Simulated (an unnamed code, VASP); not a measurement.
# TiO2 (Rutile): VASP beside the unnamed code

Aim: how closely do two programs agree when they are given the same cell, functional and k mesh? The cell is taken from a series of runs on this material, whose earlier steps may have relaxed, scaled, displaced or heated it; both programs get it as it stands.

Calculated with the unnamed code; plane waves, with VASP 6.6.1 beside it; LDA.

**1. Set-up**

Symmetry: P4_2/mnm, No. 136, tetragonal system. Conventional cell: a = 4.494 Å, b = 4.494 Å, c = 2.900 Å, α = 90.00°, β = 90.00°, γ = 90.00°. Nearest to Ti lie 6 O at 1.92 to 1.93 Å. Nearest to O lie 3 Ti at 1.92 to 1.93 Å. Farther neighbours and most contacts between anions are not listed.

**2. VASP: zone-centre phonons, LDA**

Second derivatives magnify differences that forces hide, and they need a tight electronic threshold.

Lines of VASP's logs that name or quote its potential files are left out.

Input file INCAR:

```
SYSTEM = TiO2
PREC = Accurate
ENCUT = 600
EDIFF = 1E-08
NELM = 120
ISMEAR = 0
SIGMA = 0.01
LREAL = .FALSE.
ALGO = Normal
GGA = PW92
NBANDS = 30
LASPH = .TRUE.
LORBIT = 11
LWAVE = .FALSE.
LCHARG = .FALSE.
ISIF = 2
IBRION = 8
LEPSILON = .TRUE.
GGA_COMPAT = .FALSE.
EFERMI = MIDGAP
KPAR = 2
```

Input file POSCAR:

```
TiO2
1.0
    4.4940157396      0.0000000000      0.0000000000
    0.0000000000      4.4940157396      0.0000000000
    0.0000000000      0.0000000000      2.8995530418
Ti O
2 4
Direct
    0.0000000000      0.0000000000      0.0000000000
    0.5000000000      0.5000000000      0.5000000000
    0.3030554101      0.3030554101      0.0000000000
    0.1969445899      0.8030554101      0.5000000000
    0.6969445899      0.6969445899      0.0000000000
    0.8030554101      0.1969445899      0.5000000000
```

Input file KPOINTS:

```
Automatic mesh
0
Gamma
6 6 12
0 0 0
```

Potentials, in the order of the species: Ti_sv and O (LDA family, release 64).

Launch:

```sh
$ mpirun -np 2 vasp_std
```

Numbers of over 12 decimals in the logs are rounded to 6 here.

The log of the run:

```text
[banner, memory and clock lines left out]
running    2 mpi-ranks, on    1 nodes
 distrk:  each k-point on    1 cores,    2 groups
 distr:  one band on    1 cores,    1 groups

 POSCAR found type information on POSCAR TiO
 POSCAR found :  2 types and       6 ions
|                                                                             |
|               ----> ADVICE to this user running VASP <----                  |
|                                                                             |
|     You enforced a specific xc type in the INCAR file but a different       |
|     [... a line on the potential file left out ...]
|     I HOPE YOU KNOW WHAT YOU ARE DOING!                                     |
|                                                                             |

 LDA part: xc-table for (Slater(with rela. corr.)+PW92), standard interpolation
 POSCAR, INCAR and KPOINTS ok, starting setup
 FFT: planning ... GRIDC
 FFT: planning ... GRID_SOFT
 FFT: planning ... GRID
 WAVECAR not read
 entering main loop
       N       E                     dE             d eps       ncg     rms          rms(c)
DAV:   1     0.699661839173E+03    0.69966E+03   -0.26999E+04  4200   0.210E+03
DAV:   2     0.429291166803E+02   -0.65673E+03   -0.62601E+03  4424   0.590E+02
DAV:   3    -0.699790086577E+02   -0.11291E+03   -0.10956E+03  6374   0.213E+02
DAV:   4    -0.751244173312E+02   -0.51454E+01   -0.51352E+01  5728   0.464E+01
DAV:   5    -0.753126125812E+02   -0.18820E+00   -0.18816E+00  5686   0.769E+00    0.332E+01
DAV:   6    -0.592269026030E+02    0.16086E+02   -0.95701E+01  5080   0.990E+01    0.116E+01
DAV:   7    -0.589552951834E+02    0.27161E+00   -0.13598E+01  5086   0.317E+01    0.893E+00
DAV:   8    -0.589254510942E+02    0.29844E-01   -0.31874E+00  4994   0.186E+01    0.403E+00
DAV:   9    -0.587449839985E+02    0.18047E+00   -0.10940E+00  4976   0.105E+01    0.992E-01
DAV:  10    -0.587528095162E+02   -0.78255E-02   -0.92220E-02  5170   0.241E+00    0.475E-01
DAV:  11    -0.587493156126E+02    0.34939E-02   -0.13325E-02  5542   0.893E-01    0.890E-02
DAV:  12    -0.587494742324E+02   -0.15862E-03   -0.14901E-03  4418   0.426E-01    0.164E-01
DAV:  13    -0.587492593268E+02    0.21491E-03   -0.75790E-04  5108   0.289E-01    0.289E-02
DAV:  14    -0.587492575491E+02    0.17777E-05   -0.41593E-05  5118   0.534E-02    0.116E-02
DAV:  15    -0.587492579075E+02   -0.35844E-06   -0.34874E-06  5592   0.135E-02    0.241E-03
DAV:  16    -0.587492578793E+02    0.28242E-07   -0.29779E-07  5530   0.358E-03    0.166E-03
DAV:  17    -0.587492578755E+02    0.38126E-08   -0.58755E-08  4268   0.236E-03
   1 F= -.58749258E+02 E0= -.58749258E+02  d E =0.000000E+00
 Linear response reoptimize wavefunctions to high precision
DAV:   1    -0.587492578742E+02    0.12496E-08   -0.92799E-09  3430   0.723E-04
DAV:   2    -0.587492578743E+02   -0.31832E-10   -0.80917E-10  2214   0.251E-04
 Linear response G [H, r] |phi>, progress :
  Direction:   1
       N       E                     dE             d eps       ncg     rms
RMM:   1    -0.223657744316E+03   -0.22366E+03   -0.37813E+03  4730   0.104E+03
RMM:   2    -0.181095651306E+03    0.42562E+02   -0.20318E+02  7567   0.929E+01
RMM:   3    -0.188158568776E+03   -0.70629E+01   -0.47642E+01  9951   0.303E+01
RMM:   4    -0.189169975104E+03   -0.10114E+01   -0.95856E+00 10834   0.127E+01
RMM:   5    -0.189411209917E+03   -0.24123E+00   -0.19897E+00 10959   0.592E+00
RMM:   6    -0.189493340639E+03   -0.82131E-01   -0.62806E-01 10898   0.301E+00
RMM:   7    -0.189515200437E+03   -0.21860E-01   -0.21938E-01 10891   0.156E+00
RMM:   8    -0.189522529464E+03   -0.73290E-02   -0.82943E-02 11062   0.910E-01
RMM:   9    -0.189524931287E+03   -0.24018E-02   -0.26589E-02 11121   0.530E-01
RMM:  10    -0.189526051474E+03   -0.11202E-02   -0.33822E-02 11101   0.337E-01
RMM:  11    -0.189526589704E+03   -0.53823E-03   -0.24480E-02 10997   0.217E-01
RMM:  12    -0.189526955812E+03   -0.36611E-03   -0.18602E-02 10885   0.148E-01
RMM:  13    -0.189527122594E+03   -0.16678E-03   -0.14210E-02 10658   0.101E-01
RMM:  14    -0.189527230410E+03   -0.10782E-03   -0.11870E-02 10402   0.727E-02
RMM:  15    -0.189527305369E+03   -0.74959E-04   -0.86537E-03 10246   0.523E-02
RMM:  16    -0.189527351731E+03   -0.46362E-04   -0.75006E-03 10151   0.384E-02
RMM:  17    -0.189527374179E+03   -0.22448E-04   -0.62654E-03 10095   0.284E-02
RMM:  18    -0.189527387257E+03   -0.13078E-04   -0.38154E-03  9968   0.215E-02
RMM:  19    -0.189527393438E+03   -0.61812E-05   -0.34657E-03  9782   0.162E-02
RMM:  20    -0.189527401931E+03   -0.84930E-05   -0.26475E-03  9537   0.124E-02
RMM:  21    -0.189527405113E+03   -0.31823E-05   -0.19581E-03  9245   0.960E-03
RMM:  22    -0.189527409106E+03   -0.39932E-05   -0.17122E-03  8949   0.744E-03
RMM:  23    -0.189527408023E+03    0.10830E-05   -0.12709E-03  8670   0.586E-03
[...]
RMM:  12    -0.129082661306E+01    0.15031E-05   -0.78793E-06  9697   0.286E-03    0.347E-04
RMM:  13    -0.129083071196E+01   -0.40989E-05   -0.28428E-06  9378   0.160E-03    0.939E-05
RMM:  14    -0.129083094883E+01   -0.23688E-06   -0.23604E-06  9390   0.848E-04    0.460E-05
RMM:  15    -0.129083137991E+01   -0.43107E-06   -0.10552E-06  8970   0.469E-04    0.159E-05
RMM:  16    -0.129083178878E+01   -0.40887E-06   -0.86988E-07  7842   0.241E-04    0.145E-05
[...]
Born effective charge ion    1 direction 1 :   6.429   1.012   0.000
 Linear response progress:
  Degree of freedom:   2/  4
       N       E                     dE             d eps       ncg     rms          rms(c)
RMM:   1    -0.710185959797E+00   -0.71019E+00    0.99351E+00  5768   0.971E+01
RMM:   2    -0.677589436551E+00    0.32597E-01   -0.15694E-01  9149   0.282E+00    0.302E-01
RMM:   3    -0.676009137739E+00    0.15803E-02   -0.34865E-02 10761   0.811E-01    0.149E-01
RMM:   4    -0.676039985384E+00   -0.30848E-04   -0.12250E-02 11546   0.382E-01    0.302E-02
RMM:   5    -0.676770428359E+00   -0.73044E-03   -0.15413E-03 12772   0.147E-01    0.150E-02
RMM:   6    -0.677289043271E+00   -0.51861E-03   -0.25188E-04 12087   0.571E-02    0.553E-03
RMM:   7    -0.677496660996E+00   -0.20762E-03   -0.10013E-04 12243   0.304E-02    0.179E-03
RMM:   8    -0.677557651444E+00   -0.60990E-04   -0.48494E-05 12560   0.172E-02    0.613E-04
RMM:   9    -0.677545627284E+00    0.12024E-04   -0.29308E-05 13018   0.991E-03    0.472E-04
RMM:  10    -0.677547662701E+00   -0.20354E-05   -0.20719E-05 12924   0.617E-03    0.250E-04
RMM:  11    -0.677554257059E+00   -0.65944E-05   -0.16696E-05 12812   0.415E-03    0.140E-04
RMM:  12    -0.677551767896E+00    0.24892E-05   -0.11501E-05 12971   0.293E-03    0.791E-05
RMM:  13    -0.677553217709E+00   -0.14498E-05   -0.78188E-06 12632   0.218E-03    0.213E-05
RMM:  14    -0.677554291558E+00   -0.10738E-05   -0.56129E-06 12915   0.166E-03    0.367E-05
RMM:  15    -0.677553532659E+00    0.75890E-06   -0.43340E-06 12986   0.129E-03    0.324E-05
RMM:  16    -0.677553729939E+00   -0.19728E-06   -0.31949E-06 12665   0.103E-03    0.862E-05
RMM:  17    -0.677553358720E+00    0.37122E-06   -0.26811E-06 11756   0.852E-04    0.143E-04
RMM:  18    -0.677553345130E+00    0.13591E-07   -0.19060E-06 11677   0.702E-04    0.140E-04
RMM:  19    -0.677553177543E+00    0.16759E-06   -0.17003E-06 11936   0.588E-04    0.136E-04
RMM:  20    -0.677553097983E+00    0.79560E-07   -0.11941E-06 12994   0.482E-04    0.143E-04
 first order change of Fermi-energy   0.50463E-03
 force on displaced ion       1 direction 3 :   0.000  -0.000  -3.577
 Born effective charge ion    1 direction 3 :   0.000   0.000   7.581
 Linear response progress:
  Degree of freedom:   3/  4
       N       E                     dE             d eps       ncg     rms          rms(c)
RMM:   1    -0.386325972217E+00   -0.38633E+00    0.10036E-01 19049   0.330E+00
RMM:   2    -0.367485007417E+00    0.18841E-01   -0.22590E-02 15305   0.905E-01    0.274E-01
RMM:   3    -0.369349730574E+00   -0.18647E-02   -0.47752E-03 15871   0.401E-01    0.181E-01
RMM:   4    -0.370431363702E+00   -0.10816E-02   -0.17495E-03 17402   0.212E-01    0.800E-02
RMM:   5    -0.371179487602E+00   -0.74812E-03   -0.36658E-04 18300   0.120E-01    0.293E-02
RMM:   6    -0.371291568374E+00   -0.11208E-03   -0.13556E-04 20663   0.611E-02    0.170E-02
RMM:   7    -0.371293731001E+00   -0.21626E-05    0.13474E-05 19551   0.335E-02    0.512E-03
RMM:   8    -0.371283365603E+00    0.10365E-04    0.28535E-05 20351   0.177E-02    0.283E-03
RMM:   9    -0.371281265810E+00    0.20998E-05    0.15480E-05 20464   0.952E-03    0.121E-03
RMM:  10    -0.371285778318E+00   -0.45125E-05    0.84222E-06 20455   0.543E-03    0.412E-04
RMM:  11    -0.371286954870E+00   -0.11766E-05    0.81136E-06 20853   0.301E-03    0.474E-04
RMM:  12    -0.371287414469E+00   -0.45960E-06    0.39036E-06 20202   0.185E-03    0.942E-05
RMM:  13    -0.371287863262E+00   -0.44879E-06    0.18970E-06 21360   0.100E-03    0.117E-04
RMM:  14    -0.371288012149E+00   -0.14889E-06    0.12643E-06 20287   0.541E-04    0.930E-05
RMM:  15    -0.371287999824E+00    0.12326E-07    0.61083E-07 20214   0.367E-04    0.514E-05
RMM:  16    -0.371288129173E+00   -0.12935E-06    0.21523E-07 19853   0.218E-04    0.483E-05
RMM:  17    -0.371288125447E+00    0.37258E-08    0.33619E-07 21007   0.123E-04    0.312E-05
RMM:  18    -0.371288117250E+00    0.81970E-08    0.16511E-07 20475   0.776E-05    0.565E-06
RMM:  19    -0.371288133464E+00   -0.16215E-07    0.77498E-08 21694   0.406E-05    0.818E-06
RMM:  20    -0.371288138245E+00   -0.47809E-08    0.45164E-08 20099   0.230E-05    0.476E-06
 first order change of Fermi-energy  -0.50969E-02
 force on displaced ion       3 direction 1 : -13.498  -8.409   0.000
 Born effective charge ion    3 direction 1 :  -3.215  -1.836   0.000
 Linear response progress:
  Degree of freedom:   4/  4
       N       E                     dE             d eps       ncg     rms          rms(c)
RMM:   1    -0.370389464573E+00   -0.37039E+00    0.13358E-01 16845   0.337E+00
RMM:   2    -0.353147680871E+00    0.17242E-01   -0.25436E-02 14273   0.912E-01    0.213E-01
RMM:   3    -0.355716391006E+00   -0.25687E-02   -0.52342E-03 16393   0.344E-01    0.109E-01
RMM:   4    -0.357604099349E+00   -0.18877E-02   -0.16270E-03 16630   0.192E-01    0.324E-02
RMM:   5    -0.357999354565E+00   -0.39526E-03   -0.38948E-04 18503   0.764E-02    0.865E-03
RMM:   6    -0.357973621422E+00    0.25733E-04   -0.66057E-05 18201   0.314E-02    0.429E-03
RMM:   7    -0.357956592269E+00    0.17029E-04   -0.14751E-05 18399   0.151E-02    0.247E-03
RMM:   8    -0.357941617335E+00    0.14975E-04   -0.39405E-06 18080   0.779E-03    0.802E-04
RMM:   9    -0.357945390982E+00   -0.37736E-05   -0.54858E-06 18916   0.398E-03    0.499E-04
RMM:  10    -0.357944747270E+00    0.64371E-06   -0.27469E-06 19177   0.208E-03    0.153E-04
RMM:  11    -0.357943822724E+00    0.92455E-06   -0.41595E-06 19353   0.112E-03    0.520E-05
RMM:  12    -0.357943570501E+00    0.25222E-06   -0.18237E-06 19223   0.598E-04    0.511E-05
RMM:  13    -0.357943530729E+00    0.39772E-07   -0.10660E-06 19577   0.329E-04    0.286E-05
RMM:  14    -0.357943456392E+00    0.74338E-07   -0.57192E-07 19022   0.188E-04    0.105E-05
RMM:  15    -0.357943474990E+00   -0.18598E-07   -0.41216E-07 19234   0.106E-04    0.103E-05
RMM:  16    -0.357943460582E+00    0.14409E-07   -0.11271E-07 19616   0.597E-05    0.638E-06
RMM:  17    -0.357943444414E+00    0.16167E-07   -0.14385E-07 19580   0.337E-05    0.292E-06
RMM:  18    -0.357943432411E+00    0.12004E-07   -0.72712E-08 18903   0.192E-05    0.205E-06
RMM:  19    -0.357943431470E+00    0.94018E-09   -0.44991E-08 18672   0.113E-05    0.864E-07
 first order change of Fermi-energy   0.31468E-04
 force on displaced ion       3 direction 3 :   0.021   0.021 -10.088
 Born effective charge ion    3 direction 3 :  -0.001  -0.001  -3.791
 Born effective charges drift removed
 Linear response finished
```

[end of part 1 of 3]

[Lines on the potential files, build, host, timing and source positions are cut from VASP's logs without a mark.]

[Logs are printed without paths, hosts, clocks, repeated set-up lines and the standing remarks that a program may print on its own settings, such as how far it seeks lower states.]

[Hosts, paths, dates, database ids (printed as entryN), source tags and the programs' standing remarks are cut or masked in the printed files.]

[VASP runs that did not converge can be left out without a line of their own.]
